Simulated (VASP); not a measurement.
# LuBi (Fm-3m) in VASP: a series of runs

Runs on LuBi. Level: LDA. Tasks: relaxation of the atoms, single point.

All numbers are computed with VASP 6.6.1; they aren't measurements. Logs are shortened: lines on timing, memory, paths and dates and some standing lists are left out, and cuts for length are marked.

## 1. The cell of the first run

It takes space group Fm-3m (No. 225, cubic). Conventional cell: a = 6.204 Å, b = 6.204 Å, c = 6.204 Å, α = 90.00°, β = 90.00°, γ = 90.00°. Within 4.1 Å of Lu (site symmetry m-3m) lie 6 Bi at 3.10 Å. Within 4.1 Å of Bi (site symmetry m-3m) lie 6 Lu at 3.10 Å.

## 2. Relaxation of the atoms, LDA

INCAR

```
SYSTEM = LuBi
  PREC = Accurate
  ENCUT = 520
  EDIFF = 1E-6
  ISMEAR = -1
  SIGMA = 0.05
  LREAL = .FALSE.
  LASPH = .TRUE.
  NELM = 60
  ALGO = Normal
  ISIF = 2
  LWAVE = .FALSE.
  LCHARG = .FALSE.
  GGA = CA
  IBRION = 2
  NSW = 50
  EDIFFG = -0.01
```

KPOINTS

```
Automatic mesh
0
G
  10 10 10
  0 0 0
```

POSCAR

```
LuBi
1.0
    0.0000000000      3.1019669897      3.1019669897
    3.1019669897      0.0000000000      3.1019669897
    3.1019669897      3.1019669897      0.0000000000
Lu Bi
1 1
Direct
    0.5000000000      0.5000000000      0.5000000000
    0.0000000000      0.0000000000      0.0000000000
```

Potentials or basis: VASP PAW PBE potentials, release 64 (Lu, Bi_d).

The run is started by

```
> cat potpaw_PBE.64/Lu/POTCAR potpaw_PBE.64/Bi_d/POTCAR > POTCAR
> mpirun -np 1 vasp_std > vasp.out
```

OUTCAR:

```text
SYSTEM = LuBi
   PREC = Accurate
   ENCUT = 520
   EDIFF = 1E-6
   ISMEAR = -1
   LREAL = .FALSE.
   LASPH = .TRUE.
   NELM = 60
   ISIF = 2
   GGA = CA
   IBRION = 2
   NSW = 50
   EDIFFG = -0.01

 ion  position               nearest neighbor table
   1  0.500  0.500  0.500-   2 3.10   2 3.10   2 3.10   2 3.10   2 3.10   2 3.10
   2  0.000  0.000  0.000-   1 3.10   1 3.10   1 3.10   1 3.10   1 3.10   1 3.10

  LATTYP: Found a face centered cubic cell.
 ALAT       =     6.2039339794

  Lattice vectors:

 A1 = (   0.0000000000,   3.1019669897,   3.1019669897)
 A2 = (   3.1019669897,   0.0000000000,   3.1019669897)
 A3 = (   3.1019669897,   3.1019669897,   0.0000000000)

Analysis of symmetry for initial positions (statically):
=====================================================================
 Subroutine PRICEL returns:
 Original cell was already a primitive cell.

 Routine SETGRP: Setting up the symmetry group for a
 face centered cubic supercell.

 Subroutine GETGRP returns: Found 48 space group operations
 (whereof 48 operations were pure point group operations)
 out of a pool of 48 trial point group operations.

The static configuration has the point symmetry O_h .

Analysis of symmetry for dynamics (positions and initial velocities):
=====================================================================
 Subroutine PRICEL returns:
 Original cell was already a primitive cell.

 Routine SETGRP: Setting up the symmetry group for a
 face centered cubic supercell.

 Subroutine GETGRP returns: Found 48 space group operations
 (whereof 48 operations were pure point group operations)
 out of a pool of 48 trial point group operations.

The dynamic configuration has the point symmetry O_h .

 Subroutine INISYM returns: Found 48 space group operations
 (whereof 48 operations are pure point group operations),
 and found     1 'primitive' translations

----------------------------------------------------------------------------------------

                                     Primitive cell

  volume of cell :      59.6955

  direct lattice vectors                    reciprocal lattice vectors
     0.000000000  3.101966990  3.101966990    -0.161188047  0.161188047  0.161188047
     3.101966990  0.000000000  3.101966990     0.161188047 -0.161188047  0.161188047
     3.101966990  3.101966990  0.000000000     0.161188047  0.161188047 -0.161188047

  length of vectors
     4.386843787  4.386843787  4.386843787     0.279185886  0.279185886  0.279185886

  position of ions in fractional coordinates (direct lattice)
     0.500000000  0.500000000  0.500000000
     0.000000000  0.000000000  0.000000000

  ion indices of the primitive-cell ions
   primitive index   ion index
                 1           1
                 2           2

----------------------------------------------------------------------------------------

 KPOINTS: Automatic mesh

Automatic generation of k-mesh.
 Grid dimensions read from file:
 generate k-points for:   10   10   10

 Generating k-lattice:

  Cartesian coordinates                     Fractional coordinates (reciprocal lattice)
    -0.016118805  0.016118805  0.016118805     0.100000000  0.000000000  0.000000000
     0.016118805 -0.016118805  0.016118805     0.000000000  0.100000000  0.000000000
     0.016118805  0.016118805 -0.016118805     0.000000000  0.000000000  0.100000000

  Length of vectors
     0.027918589  0.027918589  0.027918589

  Shift w.r.t. Gamma in fractional coordinates (k-lattice)
     0.000000000  0.000000000  0.000000000

 Subroutine IBZKPT returns following result:
 ===========================================

 Found     47 irreducible k-points:

 Following reciprocal coordinates:
            Coordinates               Weight
  0.000000  0.000000  0.000000      1.000000
  0.100000  0.000000  0.000000      8.000000
  0.200000  0.000000  0.000000      8.000000
  0.300000  0.000000  0.000000      8.000000
  0.400000  0.000000  0.000000      8.000000
  0.500000  0.000000  0.000000      4.000000
[... 16 lines left out ...]
  0.300000  0.300000  0.000000      6.000000
  0.400000  0.300000  0.000000     24.000000
 [... further k-points ...]
   k-points           NKPTS =     47   k-points in BZ     NKDIM =     47   number of bands    NBANDS=     24
   number of dos      NEDOS =    301   number of ions     NIONS =      2
   total plane-waves  NPLWV =  46656
   dimension x,y,z NGX =    36 NGY =   36 NGZ =   36
   dimension x,y,z NGXF=    72 NGYF=   72 NGZF=   72
   ions per type =               1   1
   NGX,Y,Z   is equivalent  to a cutoff of  13.64, 13.64, 13.64 a.u.
   NGXF,Y,Z  is equivalent  to a cutoff of  27.29, 27.29, 27.29 a.u.
 SYSTEM =  LuBi
   PREC   = accura    normal or accurate (medium, high low for compatibility)
   ISTART =      0    job   : 0-new  1-cont  2-samecut
   ICHARG =      2    charge: 1-file 2-atom 10-const
   ISPIN  =      1    spin polarized calculation?
   LNONCOLLINEAR =      F non collinear calculations
   LSORBIT =      F    spin-orbit coupling
   LASPH  =      T    aspherical Exc in radial PAW
   ENCUT  =  520.0 eV  38.22 Ry    6.18 a.u.   8.16  8.16  8.16*2*pi/ulx,y,z
   NELM   =     60;   NELMIN=  2; NELMDL= -5     # of ELM steps
   EDIFF  = 0.1E-05   stopping-criterion for ELM
   LREAL  =      F    real-space projection
   EDIFFG = -.1E-01   stopping-criterion for IOM
   NSW    =     50    number of steps for IOM
   IBRION =      2    ionic relax: 0-MD 1-quasi-New 2-CG
   NFREE  =      1    steps in history (QN), initial steepest desc. (CG)
   ISIF   =      2    stress and relaxation
   ISYM   =      2    0-nonsym 1-usesym 2-fastsym
   POTIM  = 0.5000    time-step for ionic-motion
   TEBEG  =    0.0;   TEEND  =   0.0 temperature during run
   PSTRESS=    0.0 pullay stress
   NELECT =      40.0000    total number of electrons
   NUPDOWN=      -1.0000    fix difference up-down
   EMIN   =  10.00;   EMAX   =-10.00  energy-range for DOS
   EFERMI =   0.00;   METHOD = LEGACY
   ISMEAR =    -1;   SIGMA  =   0.05  broadening in eV -4-tet -1-fermi 0-gaus
   EFERMI_NEDOS =   21; number of points for ismear=-14 and -15
   IALGO  =     38    algorithm
   IMIX   =      4    mixing-type and parameters
     AMIX     =   0.40;   BMIX     =  1.00
     AMIX_MAG =   1.60;   BMIX_MAG =  1.00
  volume/ion in A,a.u.               =      29.85       201.42
  Fermi-wavevector in a.u.,A,eV,Ry     =   1.432565  2.707155 27.922453  2.052242
  Thomas-Fermi vector in A             =   2.552179
   LORBIT       =      0    0 simple, 1 ext, 2 COOP (PROOUT), +10 PAW based schemes
   GGA     = CA    functional components
   LHFCALC =     F    Hartree Fock is set to
   AEXX    =    0.0000 exact exchange contribution
   IVDW    =     0    specifies the selected vdW correction
   LEPSILON=     F    determine dielectric tensor
   LRPA    =     F    only Hartree local field effects (RPA)
 conjugate gradient relaxation of ions
 non-spin polarized calculation
  energy-cutoff  :      520.00
  volume of cell :       59.70
 maximum number of plane-waves:      1639
 NGX is ok and might be reduce to    36
   NGX = 17   NGY = 17   NGZ = 17

 number of electron      40.0000003 magnetization

 Free energy of the ion-electron system (eV)
  ---------------------------------------------------
  ext. energy  EPLUGINS =         0.00000000
  ---------------------------------------------------
  free energy    TOTEN  =       -11.33184881 eV

  energy without entropy =      -11.32859675  energy(sigma->0) =      -11.33022278

 E-fermi :   4.9174     XC(G=0): -10.6641

 val. band max:        4.9073708118   @ k =   0.5000   0.4000   0.0000
 cond. band min:       5.0115393239   @ k =   0.1000   0.1000   0.0000
 fundamental gap:      0.1041685121
 Fermi energy:         4.9174184602

 k-point     1 :       0.0000    0.0000    0.0000
  band No.  band energies     occupation
      1     -51.7489      2.00000
      2     -22.5847      2.00000
      3     -22.5847      2.00000
      4     -22.5847      2.00000
      5     -17.1499      2.00000
      6     -17.1499      2.00000
[... 16 lines left out ...]
     23       5.9621      0.00000
     24       6.8088      0.00000

 k-point     2 :       0.1000    0.0000    0.0000
  band No.  band energies     occupation
      1     -51.7488      2.00000
      2     -22.5897      2.00000
      3     -22.5865      2.00000
      4     -22.5865      2.00000
      5     -17.1463      2.00000
      6     -17.1463      2.00000
[... 16 lines left out ...]
     23       6.1721      0.00000
     24       7.5457      0.00000

 k-point     3 :       0.2000    0.0000    0.0000
  band No.  band energies     occupation
      1     -51.7486      2.00000
      2     -22.6028      2.00000
      3     -22.5914      2.00000
      4     -22.5914      2.00000
      5     -17.1370      2.00000
      6     -17.1370      2.00000
[... 16 lines left out ...]
     23       6.4749      0.00000
     24       8.7979      0.00000

 k-point     4 :       0.3000    0.0000    0.0000
  band No.  band energies     occupation
      1     -51.7483      2.00000
      2     -22.6189      2.00000
      3     -22.5974      2.00000
      4     -22.5974      2.00000
      5     -17.1257      2.00000
      6     -17.1257      2.00000
[... 16 lines left out ...]
     23       6.9119      0.00000
     24       9.7678      0.00000

 k-point     5 :       0.4000    0.0000    0.0000
  band No.  band energies     occupation
      1     -51.7481      2.00000
      2     -22.6318      2.00000
      3     -22.6022      2.00000
      4     -22.6022      2.00000
      5     -17.1165      2.00000
      6     -17.1165      2.00000
[... 16 lines left out ...]
     23       7.3724      0.00000
     24       8.6741      0.00000

 k-point     6 :       0.5000    0.0000    0.0000
  band No.  band energies     occupation
      1     -51.7480      2.00000
      2     -22.6367      2.00000
      3     -22.6040      2.00000
      4     -22.6040      2.00000
      5     -17.1131      2.00000
      6     -17.1131      2.00000
[... 16 lines left out ...]
     23       7.5956      0.00000
     24       7.8620      0.00000
[... 379 lines left out ...]
 k-point    21 :      -0.3000    0.2000    0.0000
  band No.  band energies     occupation
      1     -51.7480      2.00000
      2     -22.6266      2.00000
      3     -22.6038      2.00000
      4     -22.6037      2.00000
      5     -17.1335      2.00000
      6     -17.1127      2.00000
[... 16 lines left out ...]
     23       7.5979      0.00000
     24       8.5205      0.00000

 k-point    22 :      -0.2000    0.2000    0.0000
  band No.  band energies     occupation
      1     -51.7482      2.00000
      2     -22.6199      2.00000
      3     -22.6001      2.00000
      4     -22.5976      2.00000
      5     -17.1369      2.00000
      6     -17.1173      2.00000
[... 16 lines left out ...]
     23       7.5053      0.00000
     24       7.8196      0.00000

 k-point    23 :       0.3000    0.3000    0.0000
  band No.  band energies     occupation
      1     -51.7481      2.00000
      2     -22.6212      2.00000
      3     -22.5959      2.00000
      4     -22.5959      2.00000
      5     -17.1434      2.00000
      6     -17.1307      2.00000
[... 16 lines left out ...]
     23       7.3093      0.00000
     24       8.3249      0.00000

 k-point    24 :       0.4000    0.3000    0.0000
  band No.  band energies     occupation
      1     -51.7480      2.00000
      2     -22.6239      2.00000
      3     -22.6003      2.00000
      4     -22.5989      2.00000
      5     -17.1391      2.00000
      6     -17.1350      2.00000
[... 16 lines left out ...]
     23       7.5638      0.00000
     24       8.4207      0.00000

 [... further k-points ...]

------------------------ aborting loop because EDIFF is reached ----------------------------------------

  FORCE on cell =-STRESS in cart. coord.  units (eV):
  Direction    XX          YY          ZZ          XY          YZ          ZX
  --------------------------------------------------------------------------------------
  -------------------------------------------------------------------------------------
  Total       -1.4343159     -1.4343159     -1.4343159      0.0000000      0.0000000     -0.0000000
  in kB      -38.4958477    -38.4958477    -38.4958477      0.0000000      0.0000000     -0.0000000
  external PRESSURE =     -38.4958477 kB  Pullay stress =       0.0000000 kB

 VOLUME and BASIS-vectors are now :
 -----------------------------------------------------------------------------
  energy-cutoff  :      520.00
  volume of cell :       59.70
      direct lattice vectors                 reciprocal lattice vectors
     0.000000000  3.101966990  3.101966990    -0.161188047  0.161188047  0.161188047
     3.101966990  0.000000000  3.101966990     0.161188047 -0.161188047  0.161188047
     3.101966990  3.101966990  0.000000000     0.161188047  0.161188047 -0.161188047

 POSITION                                       TOTAL-FORCE (eV/Angst)
 -----------------------------------------------------------------------------------
      3.10197      3.10197      3.10197        -0.000000      0.000000     -0.000000
      0.00000      0.00000      0.00000         0.000000     -0.000000      0.000000
 -----------------------------------------------------------------------------------
    total drift:                                0.000000      0.000000      0.000000

  FREE ENERGIE OF THE ION-ELECTRON SYSTEM (eV)
  ---------------------------------------------------
  free  energy   TOTEN  =       -11.3318488078 eV

  energy  without entropy=      -11.3285967497  energy(sigma->0) =      -11.33022278

 reached required accuracy - stopping structural energy minimisation
```

Wall time 61 s (1 thread of Intel Xeon 8481C, shared host); peak memory 0.23 GiB.

Results:

| Item | Value |
| --- | --- |
| Free energy | -11.3318 eV |
| Pressure after relaxing | -3.8 GPa |
| Band gap on the k mesh | zero (bands 20 and 21 overlap by 1.31 eV) |

Final structure:
```
Lu Bi
1.0
     0.00000    3.10197    3.10197
     3.10197    0.00000    3.10197
     3.10197    3.10197    0.00000
Lu Bi
1 1
Direct
  0.50000 0.50000 0.50000
  0.00000 0.00000 0.00000
```

Levels at points of the mesh, in eV from the Fermi level:
| k point | band 18 | band 19 | band 20 | band 21 | band 22 | band 23 |
| --- | --- | --- | --- | --- | --- | --- |
| (0.00, 0.00, 0.00) | 0.83 | 0.83 | 0.83 | 1.04 | 1.04 | 1.04 |
| (0.50, 0.00, 0.00) | -4.93 | -1.89 | -1.89 | 2.51 | 2.68 | 2.68 |
| (0.50, 0.50, 0.00) | -3.37 | -0.97 | -0.97 | -0.47 | 1.25 | 2.66 |

Caveat: the relaxation stopped at its first step, so nothing moved; the PAW data sets were made with another functional, which shifts forces and pressure a little; spin-orbit coupling is left out, which moves the levels of the heavy elements.

## 3. Relaxation of the atoms, LDA

This run uses another cell than the first one, of 26.86 Å³/atom.

INCAR

```
SYSTEM = LuBi
ALGO     = Normal         ! electronic algorithm
EDIFF    = 1E-6           ! SCF threshold, eV
EDIFFG   = -0.01          ! ionic threshold
ENCUT    = 520            ! plane-wave cutoff, eV
GGA      = CA             ! functional
IBRION   = 2              ! ionic algorithm
ISIF     = 2              ! what is computed and relaxed
ISMEAR   = -1             ! smearing method
LASPH    = .True.         ! aspherical terms in the spheres
LCHARG   = .False.        ! write CHGCAR
LREAL    = .False.        ! projectors in reciprocal space
LWAVE    = .False.        ! write WAVECAR
NELM     = 80             ! most SCF steps
NSW      = 50             ! ionic steps
PREC     = Accurate       ! precision mode
SIGMA    = 0.05           ! smearing width, eV
```

KPOINTS

```
k-points
0
Gamma
  10 10 10
  0 0 0
```

POSCAR

```
LuBi
1.0
    0.0000000000      2.9949162000      2.9949162000
    2.9949162000      0.0000000000      2.9949162000
    2.9949162000      2.9949162000      0.0000000000
Lu Bi
1 1
Direct
    0.5000000000      0.5000000000      0.5000000000
    0.0000000000      0.0000000000      0.0000000000
```

Potentials or basis: VASP PAW PBE potentials, release 64 (Lu, Bi_d).

The run is started by

```
> cat potpaw_PBE.64/Lu/POTCAR potpaw_PBE.64/Bi_d/POTCAR > POTCAR
> mpirun -np 1 vasp_std > vasp.out
```

Wall time 51 s (1 thread of Intel Xeon 8481C, shared host); peak memory 0.21 GiB.

The run converged. Its results:

| Item | Value |
| --- | --- |
| Free energy | -11.3592 eV |
| Pressure after relaxing | 2.8 GPa |
| Band gap on the k mesh | zero (bands 20 and 21 overlap by 1.72 eV) |

Final structure:
```
Lu Bi
1.0
     0.00000    2.99492    2.99492
     2.99492    0.00000    2.99492
     2.99492    2.99492    0.00000
Lu Bi
1 1
Direct
  0.50000 0.50000 0.50000
  0.00000 0.00000 0.00000
```

Levels at points of the mesh, in eV from the Fermi level:
```tsv
k point	band 16	band 17	band 18	band 19	band 20	band 21	band 22	band 23	band 24
(0.00, 0.00, 0.00)	-5.37	-5.37	1.09	1.09	1.09	1.15	1.15	1.15	2.08
(0.50, 0.00, 0.00)	-5.37	-5.35	-5.27	-2.03	-2.03	2.82	2.93	2.93	3.30
(0.50, 0.50, 0.00)	-5.38	-5.38	-3.54	-0.86	-0.86	-0.63	1.85	3.02	3.78
```

Caveat: the relaxation stopped at its first step, so nothing moved; the PAW data sets were made with another functional, which shifts forces and pressure a little; spin-orbit coupling is left out, which moves the levels of the heavy elements.

(Continued in part 2 of 2.)

The gap in the log of VASP goes by the Fermi energy; the results here count the filled bands.